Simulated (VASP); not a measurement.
**TmNiC2: single point with PBE**

TmNiC2:

```
Tm Ni C
1.0
     3.49370    0.00000    0.00000
     0.00000    2.23346    2.96743
     0.00000   -2.23346    2.96743
Tm Ni C
1 1 2
Direct
  0.00000 0.00330 0.00330
  0.50000 0.61304 0.61304
  0.50000 0.45646 0.14920
  0.50000 0.14920 0.45646
```

The cell comes from a database or a generator and needn't be the stable form of this composition.

- Program: VASP 6.6.1
- Task: single point
- Functional: PBE
- Potentials or basis: VASP PAW PBE potentials, release 64 (Tm_3, Ni_pv, C), 4f in core
- Cutoff: 520 eV
- k mesh: 8 × 8 × 8
- Occupations: gaussian, width 0.05 eV
- Spin: collinear spin, ferromagnetic start
- Starting moments: [2.0, 1.0, 0.0, 0.0] μB
- Further INCAR settings: ALGO = Normal; EDIFF = 1e-06; NBANDS = 28

```yaml
Pressure: 3.0 GPa
Largest_force: 0.107 eV/Å
Band_gap_on_the_k_mesh: none (metal or under the smearing width)
Net_moment: 0.00 μB per cell
Valence_electrons_inside_the_program's_atomic_spheres: Tm 8.65; Ni 14.72; C 2.48
```

Forces in eV/Å, atoms in the order of the input:
```
Tm   0.000  0.000 -0.021
Ni   0.000  0.000  0.102
C    0.000  0.099 -0.040
C    0.000 -0.099 -0.040
```

Stress tensor (GPa, compression positive):
```
1.80 0.00 0.00
0.00 3.99 0.00
0.00 0.00 3.32
```

Levels at points of the mesh, in eV from the Fermi level:
Spin up:
```tsv
k point	band 12	band 13	band 14	band 15	band 16	band 17	band 18	band 19	band 20	band 21
(0.00, 0.00, 0.00)	-3.67	-2.74	-2.39	-2.18	-1.33	0.39	0.52	2.04	3.96	4.11
(0.50, 0.00, 0.00)	-3.36	-2.81	-2.80	-1.83	-0.74	-0.72	0.06	2.01	4.40	4.93
(0.00, 0.50, 0.00)	-4.10	-3.05	-2.67	-2.07	-1.68	0.22	1.45	2.62	4.07	4.20
(0.50, 0.50, 0.00)	-4.08	-2.86	-2.81	-1.87	-1.51	-1.07	2.54	2.93	5.19	5.61
(0.00, 0.50, 0.50)	-3.76	-3.51	-3.30	-2.34	-1.16	1.51	1.98	2.81	3.99	4.82
(0.50, 0.50, 0.50)	-3.88	-3.30	-2.32	-1.73	-1.65	-0.76	1.81	4.33	5.56	6.06
```
Spin down:
```
           k point  band 13  band 14  band 15  band 16  band 17  band 18  band 19  band 20
(0.00, 0.00, 0.00)    -2.74    -2.39    -2.18    -1.33     0.39     0.52     2.04     3.96
(0.50, 0.00, 0.00)    -2.81    -2.80    -1.83    -0.74    -0.72     0.06     2.01     4.40
(0.00, 0.50, 0.00)    -3.05    -2.67    -2.07    -1.68     0.22     1.45     2.62     4.07
(0.50, 0.50, 0.00)    -2.86    -2.81    -1.87    -1.51    -1.07     2.54     2.93     5.19
(0.00, 0.50, 0.50)    -3.51    -3.30    -2.34    -1.16     1.51     1.98     2.81     3.99
(0.50, 0.50, 0.50)    -3.30    -2.32    -1.73    -1.65    -0.76     1.81     4.33     5.56
```

It took 12 min on 1 thread of AMD EPYC 7571, with other jobs on the host, peak memory 0.29 GiB.

Caveat: the magnetic or orbital state may not be the lowest; spin-orbit coupling is left out, which moves the levels of the heavy elements; the 4f electrons are frozen in the core as for a trivalent ion, so they carry no moment and show no levels. The state reached can hang on the start; a lower one may exist.
